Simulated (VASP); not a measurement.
**A VASP study of MnTeS (LDA + U): structure first, properties next**

Aim: relax MnTeS, then compute properties on the relaxed cell. The steps: full relaxation (LDA + U), second relaxation, density, ELF and potential (LDA + U), band structure (LDA + U), total and projected DOS (LDA + U), bands along the symmetry lines (LDA + U + SOC), bands along the symmetry lines (r2SCAN + U) and relaxing the atoms (LDA + U), changed input. The cell is invented: it takes the structure of a Materials Project entry for TiTeS (space group 156 there), with some of its atoms replaced by other elements, volume scaled by an estimate. It may not be a known or stable phase.

Calculated with VASP 6.6.1; LDA, DFT+U (Mn d 6.2 eV), spin-polarised from a ferromagnetic start (one magnetic atom a cell); plane waves and PAW (Te, Mn_pv, S), in the first sound run; inputs show where later runs differ.

Most raw output is cut from this account.

## 1. The structure

Before any relaxation, the start is as follows. Symmetry: P3m1, No. 156, trigonal system. Conventional cell: a = 3.618 Å, b = 3.618 Å, c = 6.551 Å, α = 90.00°, β = 90.00°, γ = 120.00°. Te has 3 Mn at 2.81 Å nearest. Nearest to Mn lie 3 S at 2.42 Å and 3 Te at 2.81 Å. Nearest to S lie 3 Mn at 2.42 Å. It derives from TiTeS. it takes the structure of a Materials Project entry for TiTeS (space group 156 there), with some of its atoms replaced by other elements, volume scaled by an estimate. Farther neighbours and most contacts between anions are not listed.

## 2. Full relaxation (LDA + U)

Properties are meant for the cell that this level of theory prefers, so cell and atoms are relaxed first (ISIF = 3) until forces and stress are small; EDIFFG sets the threshold. LDA, the lowest rung, knows the local density alone. A Hubbard U penalises fractional filling of the localised shell, which semilocal functionals favour.

File INCAR:

```
SYSTEM = MnTeS
PREC = Accurate
ENCUT = 400
EDIFF = 1E-06
NELM = 100
ISMEAR = 0
SIGMA = 0.05
LREAL = .FALSE.
ALGO = Normal
GGA = CA
ISPIN = 2
MAGMOM = 0 4 0
LDAU = .TRUE.
LDAUTYPE = 2
LDAUL = -1 2 -1
LDAUU = 0 6.2 0
LDAUJ = 0 0 0
LDAUPRINT = 1
LASPH = .TRUE.
LMAXMIX = 4
LORBIT = 11
LWAVE = .FALSE.
LCHARG = .FALSE.
IBRION = 2
NSW = 60
ISIF = 3
EDIFFG = -0.01
```

File POSCAR:

```
MnTeS
1.0
    3.6176530000      0.0000000000      0.0000000000
   -1.8088260000      3.1329790000      0.0000000000
    0.0000000000      0.0000000000      6.5512130000
Te Mn S
1 1 1
Direct
    0.0000000000      0.0000000000      0.7470097000
    0.3333333300      0.6666666700      0.0332652300
    0.6666666700      0.3333333300      0.2197240700
```

File KPOINTS:

```
Automatic mesh
0
Gamma
6 6 3
0 0 0
```

The projector-augmented-wave data sets are Te, Mn_pv and S (LDA family, release 64).

Launch:

```sh
mpirun -np 1 vasp_std
```

The job ended after 7 min (1 MPI rank of Intel Xeon 6975P-C (Granite Rapids), shared host; peak memory 0.18 GiB).

The cell holds one magnetic atom, so no antiferromagnetic order fits into it. The k-mesh is coarse for a metal. The bonds form layers, held to each other by dispersion, which LDA lacks; its overbinding stands in for it by accident. After so large a change of volume the plane waves of the start cell no longer fit, so the final stress carries a basis-set error. The run keeps the 6 symmetry operations of its start, so it cannot find a distortion of lower symmetry.

Step by step (22 of 50):

| step | energy less that of the first step (eV) | largest force (eV/Å) | pressure (GPa) | volume (Å³) |
| --- | --- | --- | --- | --- |
| 1 | 0.0000 | 0.4352 | -2.45 | 74.25 |
| 3 | -0.0384 | 0.5245 | 0.37 | 70.35 |
| 6 | -0.1270 | 0.7362 | 1.77 | 63.43 |
| 8 | -0.1406 | 0.5501 | 1.24 | 64.55 |
| 10 | -0.1589 | 0.2286 | -0.67 | 65.25 |
| 13 | -0.1632 | 0.3787 | 2.63 | 61.04 |
| 15 | -0.1852 | 0.0969 | 0.67 | 63.02 |
| 17 | -0.1905 | 0.2455 | 0.32 | 63.13 |
| 20 | -0.1936 | 0.1676 | 0.21 | 63.33 |
| 22 | -0.1973 | 0.0518 | 0.06 | 63.83 |
| 24 | -0.1975 | 0.0377 | 0.21 | 63.73 |
| 27 | -0.1980 | 0.0145 | -0.05 | 64.08 |
| 29 | -0.1980 | 0.0096 | -0.03 | 64.04 |
| 31 | -0.1980 | 0.0096 | 0.01 | 64.03 |
| 34 | -0.1987 | 0.0219 | -0.18 | 64.27 |
| 36 | -0.1987 | 0.0276 | -0.25 | 64.32 |
| 38 | -0.1988 | 0.0322 | -0.25 | 64.34 |
| 41 | -0.1989 | 0.0412 | -0.20 | 64.28 |
| 43 | -0.1991 | 0.0377 | -0.06 | 64.16 |
| 45 | -0.1991 | 0.0353 | 0.06 | 64.01 |
| 48 | -0.1993 | 0.0121 | -0.03 | 63.99 |
| 50 | -0.1993 | 0.0051 | -0.01 | 63.98 |

| cell as run | before | after | change |
| --- | --- | --- | --- |
| a (Å) | 3.618 | 3.626 | +0.2 % |
| b (Å) | 3.618 | 3.626 | +0.2 % |
| c (Å) | 6.551 | 5.621 | -14.2 % |
| volume (Å³/atom) | 24.75 | 21.33 | -13.8 % |

The atoms that moved most (Å, as changes of fractional coordinates times the final cell):

| atom | dx | dy | dz | length |
| --- | --- | --- | --- | --- |
| Te1 | 0.000 | 0.000 | -0.241 | 0.241 |
| S3 | 0.000 | 0.000 | 0.191 | 0.191 |
| Mn2 | 0.000 | 0.000 | 0.050 | 0.050 |

The relaxed structure:

```xyz
3
Lattice="3.6256 0.0000 0.0000 -1.8128 3.1398 0.0000 0.0000 0.0000 5.6207" Properties=species:S:1:pos:R:3 pbc="T T T"
Te    0.0000    0.0000    3.9574
Mn    0.0000    2.0932    0.2370
S     1.8128    1.0466    1.4263
```

Numbers from this step:

```yaml
electrons: 25
bands: 18
irreducible_k_points: 17
symmetry_operations: 6
free_energy_toten: -15.88 eV
energy_at_zero_smearing: -15.88 eV
fermi_energy: 6.215 eV
pressure: -0.006888 GPa
moment_of_the_cell_from_the_last_line_of_the_log: 3.574 μB
metallic: yes
scf_cycles_over_all_ionic_steps: 346
```

Spin moment in the PAW sphere by atom:

| atom | spin moment in the PAW sphere (μB) |
| --- | --- |
| Te1 | -0.36 |
| Mn2 | 4.28 |
| S3 | -0.21 |

It ends with a largest force of 0.005 eV/Å and a pressure of -0.01 GPa.

## 3. Second relaxation

The basis stayed that of the start cell while the cell moved. A rerun from the cell reached resets it; the error of the finite cutoff stays. The mesh changes with the cell too.

INCAR is that of step 2.

File POSCAR:

```
MnTeS
1.0
    3.6255634080     -0.0000000014      0.0000000000
   -1.8127812041      3.1398296161      0.0000000000
    0.0000000000      0.0000000000      5.6207381214
Te Mn S
1 1 1
Direct
    0.0000000000      0.0000000000      0.7040789884
    0.3333333300      0.6666666700      0.0421644740
    0.6666666700      0.3333333300      0.2537555376
```

File KPOINTS:

```
Automatic mesh
0
Gamma
6 6 4
0 0 0
```

Launch:

```sh
mpirun -np 1 vasp_std
```

Wall time 2 min (1 MPI rank); peak memory 0.17 GiB.

The steps of the relaxation:

| step | energy less that of the first step (eV) | largest force (eV/Å) | pressure (GPa) | volume (Å³) |
| --- | --- | --- | --- | --- |
| 1 | 0.0000 | 0.0520 | -0.11 | 63.98 |
| 2 | -0.0018 | 0.0326 | -0.04 | 63.85 |
| 3 | -0.0049 | 0.1169 | 0.34 | 63.42 |
| 4 | -0.0064 | 0.1035 | 0.12 | 63.60 |
| 5 | -0.0083 | 0.0590 | -0.53 | 64.06 |
| 6 | -0.0094 | 0.0410 | -0.52 | 63.97 |
| 7 | -0.0113 | 0.0225 | -0.40 | 63.71 |
| 8 | -0.0117 | 0.0245 | -0.12 | 63.45 |
| 9 | -0.0118 | 0.0260 | 0.01 | 63.31 |
| 10 | -0.0118 | 0.0264 | 0.02 | 63.32 |
| 11 | -0.0118 | 0.0248 | -0.06 | 63.39 |
| 12 | -0.0118 | 0.0252 | 0.01 | 63.33 |
| 13 | -0.0118 | 0.0262 | -0.01 | 63.34 |
| 14 | -0.0118 | 0.0177 | -0.02 | 63.34 |
| 15 | -0.0118 | 0.0067 | -0.01 | 63.32 |

| conventional cell, symmetrised | before | after | change |
| --- | --- | --- | --- |
| a (Å) | 3.626 | 3.698 | +2.0 % |
| b (Å) | 3.626 | 3.698 | +2.0 % |
| c (Å) | 5.621 | 5.347 | -4.9 % |
| volume (Å³/atom) | 21.33 | 21.11 | -1.0 % |

The atoms that moved most (Å, as changes of fractional coordinates times the final cell):

| atom | dx | dy | dz | length |
| --- | --- | --- | --- | --- |
| S3 | 0.000 | 0.000 | 0.026 | 0.026 |
| Te1 | 0.000 | 0.000 | -0.014 | 0.014 |
| Mn2 | 0.000 | 0.000 | -0.011 | 0.011 |

Final coordinates:

```xyz
3
Lattice="3.6977 0.0000 0.0000 -1.8488 3.2023 0.0000 0.0000 0.0000 5.3472" Properties=species:S:1:pos:R:3 pbc="T T T"
Te    0.0000    0.0000    3.7504
Mn    0.0000    2.1348    0.2140
S     1.8488    1.0674    1.3828
```

This step gave:

| Property | Result |
| --- | --- |
| irreducible k-points | 24 |
| Fermi energy | 6.484 eV |
| pressure | -0.01034 GPa |
| moment of the cell, from the last line of the log | 3.561 μB |
| SCF cycles over all ionic steps | 106 |

It ends with a largest force of 0.007 eV/Å and a pressure of -0.01 GPa.

## 4. Density, ELF and potential (LDA + U)

The relaxed cell gets a fresh self-consistent run, on a basis set for its own volume, to fix the density and to check the remaining stress.

Changes to INCAR since step 3:

```diff
@@ -22,6 +22,5 @@
 LWAVE = .FALSE.
-LCHARG = .FALSE.
-IBRION = 2
-NSW = 60
-ISIF = 3
-EDIFFG = -0.01
+LCHARG = .TRUE.
+ISIF = 2
+LELF = .TRUE.
+LVHAR = .TRUE.
```

File POSCAR:

```
MnTeS
1.0
    3.6976677078      0.0000000101      0.0000000000
   -1.8488333341      3.2022737419      0.0000000000
    0.0000000000      0.0000000000      5.3471996213
Te Mn S
1 1 1
Direct
    0.0000000000      0.0000000000      0.7013717604
    0.3333333300      0.6666666700      0.0400267310
    0.6666666700      0.3333333300      0.2586005086
```

KPOINTS is that of step 3.

Launch:

```sh
mpirun -np 1 vasp_std
```

The job ended after 19 s (1 MPI rank; peak memory 0.16 GiB).

With spin, VASP writes an ELF for each channel.

Numbers from this step:

```
SCF cycles              : 17
energy at zero smearing : -15.87 eV
pressure                : -0.05192 GPa
```

Valence electrons inside each PAW sphere by angular momentum. Sphere charges, by row:

| atom | s (e) | p (e) | d (e) | tot (e) |
| --- | --- | --- | --- | --- |
| Te1 | 1.425 | 1.87 | 0.044 | 3.339 |
| Mn2 | 0.287 | 6.251 | 4.924 | 11.46 |
| S3 | 1.355 | 2.335 | 0 | 3.69 |

Spin density in the ac plane at fractional y = 0.000, with atoms of Te within 0.2 Å of it.

Ten even steps from '0' (-6.63 × 1e-2 e/Å³) to '9' (9.97 × 1e-2 e/Å³), each cell a mean:
```
11234678754321
00123456543210
00012344432100
21001233321002
64101233321025
96201233321037
64101233321025
21001233321001
00012333332100
01123333333210
22233333333322
33333333333333
33333333333333
33333333333333
44333333333344
34444333334444
34444444444443
33445677655443
33345789865433
23345799865433
```
Columns run along a (3.7 Å), rows up along c (5.3 Å). Atoms in or near the plane, at fractional coordinates: Te at (0.00, 0.70).

Valence density in the ac plane at fractional y = 0.000, with atoms of Te within 0.2 Å of it. It is the smooth field of the valence electrons, not physical close to the nuclei.

Ten even steps from '_' (-0.38 e/Å³) to '@' (0.52 e/Å³), each cell a mean:
```
****************************
%%%%####****++++++****####%%
@@@@@@%%##**++++++**##%%@@@@
##%%@@@@%%**++++++**%%@@@@%%
--++%%@@%%**++++**##%%@@%%==
__--##@@%%**++++++##@@@@**::
::++%%@@%%**++++++**%%@@%%==
##%%@@@@##**++++++**##@@@@%%
@@@@@@%%**++++++++++**%%@@@@
%%%%##**++++++++++++**####%%
******++++++++++++++++++****
++++++++++++******++++++++++
====++++++**####****++++++==
====++++**##%%%%##****++====
====++++**##@@@@%%##**++====
====++++**##@@@@%%##**++====
====++++**##%%@@%%##**++====
====++++**##%%%%##****++++==
++++++++****######**++++++++
++++++++++****##****++++++++
```
Columns run along a (3.7 Å), rows up along c (5.3 Å). Atoms in or near the plane, at fractional coordinates: Te at (0.00, 0.70).

ELF of up spins in the ac plane at fractional y = 0.000, with atoms of Te within 0.2 Å of it. It is the smooth field of the valence electrons, not physical close to the nuclei.

Ten even steps from '0' (0.02) to '9' (0.87), each cell a mean:
```
54432111112344
77653211124577
88875321246888
89997522368998
88998632378998
78998632379998
89998621369999
99998411258999
99986310147999
99863111124789
76532222222356
32112355432122
00013677753100
00025788864100
00025788864200
00024677654100
00023444433100
00012222221100
00111111111110
22111111111112
```
Columns run along a (3.7 Å), rows up along c (5.3 Å). Atoms in or near the plane, at fractional coordinates: Te at (0.00, 0.70).

In this run the pressure is -0.05 GPa, small enough to go on.

## 5. Band structure (LDA + U)

This step: LDA, DFT+U (Mn d 6.2 eV), spin-polarised from a ferromagnetic start; plane waves and PAW (Te, Mn_pv, S); invented cell (VASP 6.6.1).

Levels along the symmetry lines show where the bands peak and cross; KPOINTS_OPT computes them in the converged potential.

Changes to INCAR since step 4:

```diff
@@ -11,3 +11,3 @@
 ISPIN = 2
-MAGMOM = 0 4 0
+MAGMOM = -0.381 4.268 -0.19
 LDAU = .TRUE.
@@ -22,5 +22,2 @@
 LWAVE = .FALSE.
-LCHARG = .TRUE.
-ISIF = 2
-LELF = .TRUE.
-LVHAR = .TRUE.
+LCHARG = .FALSE.
```

POSCAR is that of step 4.

KPOINTS is that of step 4.

File KPOINTS_OPT:

```
Line mode
16
Line-mode
Reciprocal
  0.00000000   0.00000000   0.00000000 GAMMA
  0.50000000   0.00000000   0.00000000 M

  0.50000000   0.00000000   0.00000000 M
  0.33333333   0.33333333   0.00000000 K

  0.33333333   0.33333333   0.00000000 K
  0.00000000   0.00000000   0.00000000 GAMMA

  0.00000000   0.00000000   0.00000000 GAMMA
  0.00000000   0.00000000   0.50000000 A

  0.00000000   0.00000000   0.50000000 A
  0.50000000   0.00000000   0.50000000 L

  0.50000000   0.00000000   0.50000000 L
  0.33333333   0.33333333   0.50000000 H

  0.33333333   0.33333333   0.50000000 H
  0.00000000   0.00000000   0.50000000 A

  0.50000000   0.00000000   0.50000000 L
  0.50000000   0.00000000   0.00000000 M

  0.33333333   0.33333333   0.00000000 K
  0.33333333   0.33333333   0.50000000 H
```

Launch:

```sh
mpirun -np 1 vasp_std
```

Elapsed: 56 s, on 1 MPI rank; peak memory 0.18 GiB.

Spin-orbit coupling is off here; with elements this heavy it splits and shifts levels by tenths of an eV or more.

Numbers from this step:

```yaml
scf_cycles: 15
pressure: 5.84e-4 GPa
moment_of_the_cell_from_the_last_line_of_the_log: 3.560 μB
```

Spin up. Electronic bands along the path, in eV, zero at the Fermi level; # counts the bands kept:

| point | #6 | #7 | #8 | #9 | #10 | #11 |
| --- | --- | --- | --- | --- | --- | --- |
| Γ | -4.11 | -0.15 | -0.15 | 1.34 | 1.34 | 1.57 |
| 0.47 of the way | -3.97 | -2.60 | -1.19 | -0.87 | 1.25 | 1.50 |
| M | -3.63 | -3.27 | -2.88 | -2.18 | -0.61 | 1.41 |
| 0.47 of the way | -4.05 | -2.96 | -2.76 | -2.00 | -0.75 | 0.24 |
| K | -4.62 | -2.07 | -1.96 | -1.89 | -1.71 | -1.03 |
| 0.53 of the way | -3.89 | -2.69 | -2.42 | -0.16 | 0.55 | 1.19 |
| Γ | -4.11 | -0.15 | -0.15 | 1.34 | 1.34 | 1.57 |
| 0.47 of the way | -3.70 | -0.27 | -0.27 | 0.42 | 1.54 | 1.54 |
| A | -2.32 | -1.51 | -0.38 | -0.38 | 1.77 | 1.77 |
| 0.47 of the way | -3.24 | -1.89 | -0.87 | -0.76 | 0.09 | 0.77 |
| L | -4.71 | -4.11 | -1.33 | -0.59 | 0.00 | 0.59 |
| 0.47 of the way | -4.59 | -4.08 | -2.49 | -1.99 | 0.60 | 1.30 |
| H | -4.11 | -3.80 | -3.62 | -3.60 | 0.80 | 1.86 |
| 0.47 of the way | -3.61 | -2.38 | -1.85 | -1.22 | 0.13 | 0.73 |
| A | -2.32 | -1.51 | -0.38 | -0.38 | 1.77 | 1.77 |
| jump to L | -4.71 | -4.11 | -1.33 | -0.59 | 0.00 | 0.59 |
| 0.47 of the way | -4.29 | -3.91 | -1.81 | -1.64 | 0.43 | 0.70 |
| M | -3.63 | -3.27 | -2.88 | -2.18 | -0.61 | 1.41 |
| jump to K | -4.62 | -2.07 | -1.96 | -1.89 | -1.71 | -1.03 |
| 0.47 of the way | -4.53 | -3.07 | -3.05 | -2.57 | -0.34 | 0.47 |
| H | -4.11 | -3.80 | -3.62 | -3.60 | 0.80 | 1.86 |

Of the projections kept (Te, Mn, S), the largest for each band there; the rest of the weight can lie on other orbitals:

| point | #6 | #7 | #8 | #9 | #10 | #11 |
| --- | --- | --- | --- | --- | --- | --- |
| Γ | Mn 0.78 | S 0.73 | S 0.73 | Te 0.91 | Te 0.91 | S 0.55 |
| M | Mn 0.60 | S 0.43 | S 0.48 | S 0.51 | Te 0.44 | Te 0.53 |
| K | Mn 0.75 | S 0.47 | Mn 0.39 | Te 0.44 | Te 0.38 | Te 0.57 |
| Γ | Mn 0.78 | S 0.73 | S 0.73 | Te 0.91 | Te 0.91 | S 0.55 |
| A | Te 0.65 | S 0.54 | S 0.69 | S 0.69 | Te 0.75 | Te 0.75 |
| L | Mn 0.90 | Mn 0.80 | S 0.67 | S 0.60 | Te 0.76 | Te 0.49 |

Spin down. Electronic bands along the path, in eV, zero at the Fermi level; # counts the bands kept:

| point | #3 | #4 | #5 | #6 | #7 | #8 | #9 | #10 |
| --- | --- | --- | --- | --- | --- | --- | --- | --- |
| Γ | -2.04 | 0.86 | 0.86 | 1.16 | 3.00 | 3.00 | 3.35 | 4.04 |
| 0.47 of the way | -2.27 | -1.79 | 0.01 | 0.01 | 2.56 | 3.50 | 3.61 | 4.31 |
| M | -3.12 | -2.55 | -1.84 | -0.64 | 1.88 | 3.58 | 3.85 | 4.29 |
| 0.47 of the way | -3.14 | -2.96 | -1.80 | -1.34 | 2.78 | 3.35 | 3.76 | 4.02 |
| K | -3.46 | -2.65 | -2.06 | -1.91 | 2.95 | 3.22 | 3.71 | 4.16 |
| 0.53 of the way | -3.00 | -1.81 | -0.61 | -0.08 | 2.89 | 3.36 | 3.89 | 3.93 |
| Γ | -2.04 | 0.86 | 0.86 | 1.16 | 3.00 | 3.00 | 3.35 | 4.04 |
| 0.47 of the way | -1.97 | -0.02 | 0.65 | 0.65 | 3.00 | 3.00 | 3.34 | 4.30 |
| A | -1.88 | -1.88 | 0.40 | 0.40 | 2.96 | 2.96 | 3.34 | 4.73 |
| 0.47 of the way | -2.11 | -1.19 | -0.92 | -0.28 | 2.69 | 3.41 | 3.68 | 4.02 |
| L | -2.42 | -1.48 | -0.79 | -0.59 | 2.45 | 3.57 | 3.78 | 4.24 |
| 0.47 of the way | -3.09 | -2.52 | -0.70 | -0.43 | 2.78 | 3.70 | 3.89 | 3.91 |
| H | -3.94 | -3.78 | -0.50 | -0.49 | 3.39 | 3.40 | 3.54 | 4.23 |
| 0.47 of the way | -2.53 | -1.78 | -0.71 | -0.64 | 2.97 | 3.21 | 3.62 | 3.98 |
| A | -1.88 | -1.88 | 0.40 | 0.40 | 2.96 | 2.96 | 3.34 | 4.73 |
| jump to L | -2.42 | -1.48 | -0.79 | -0.59 | 2.45 | 3.57 | 3.78 | 4.24 |
| 0.47 of the way | -2.48 | -2.32 | -0.82 | -0.72 | 2.16 | 3.62 | 3.72 | 4.32 |
| M | -3.12 | -2.55 | -1.84 | -0.64 | 1.88 | 3.58 | 3.85 | 4.29 |
| jump to K | -3.46 | -2.65 | -2.06 | -1.91 | 2.95 | 3.22 | 3.71 | 4.16 |
| 0.47 of the way | -4.20 | -2.65 | -1.50 | -1.16 | 3.20 | 3.36 | 3.59 | 4.20 |
| H | -3.94 | -3.78 | -0.50 | -0.49 | 3.39 | 3.40 | 3.54 | 4.23 |

Of the projections kept (Te, Mn, S), the largest for each band there; the rest of the weight can lie on other orbitals:

| point | #3 | #4 | #5 | #6 | #7 | #8 | #9 | #10 |
| --- | --- | --- | --- | --- | --- | --- | --- | --- |
| Γ | S 0.67 | Te 0.79 | Te 0.79 | S 0.47 | Mn 0.98 | Mn 0.98 | Mn 0.91 | Mn 0.81 |
| M | S 0.59 | S 0.73 | Te 0.55 | Te 0.61 | Mn 0.85 | Mn 0.96 | Mn 0.99 | Mn 0.94 |
| K | Te 0.66 | S 0.71 | S 0.46 | Te 0.79 | Mn 0.93 | Mn 0.93 | Mn 0.93 | Mn 0.93 |
| Γ | S 0.67 | Te 0.79 | Te 0.79 | S 0.47 | Mn 0.98 | Mn 0.98 | Mn 0.91 | Mn 0.81 |
| A | S 0.73 | S 0.73 | Te 0.80 | Te 0.80 | Mn 0.97 | Mn 0.97 | Mn 0.87 | Mn 0.74 |
| L | S 0.73 | S 0.53 | Te 0.78 | Te 0.54 | Mn 0.94 | Mn 0.95 | Mn 0.98 | Mn 0.94 |

There is no gap at this level.

[end of part 1 of 2]

[Lines on the potential files, build, host, timing and source positions are cut from VASP's logs without a mark.]

[Logs are printed without paths, hosts, clocks, repeated set-up lines and the standing remarks that a program may print on its own settings, such as how far it seeks lower states.]

[Hosts, paths, dates, database ids (printed as entryN), source tags and the programs' standing remarks are cut or masked in the printed files.]

[A measured line is paired with the nearest computed mode of its activity, which favours agreement.]

[In band tables of VASP the shares of atoms and orbitals are scaled to a sum of 1 inside the atoms' spheres.]
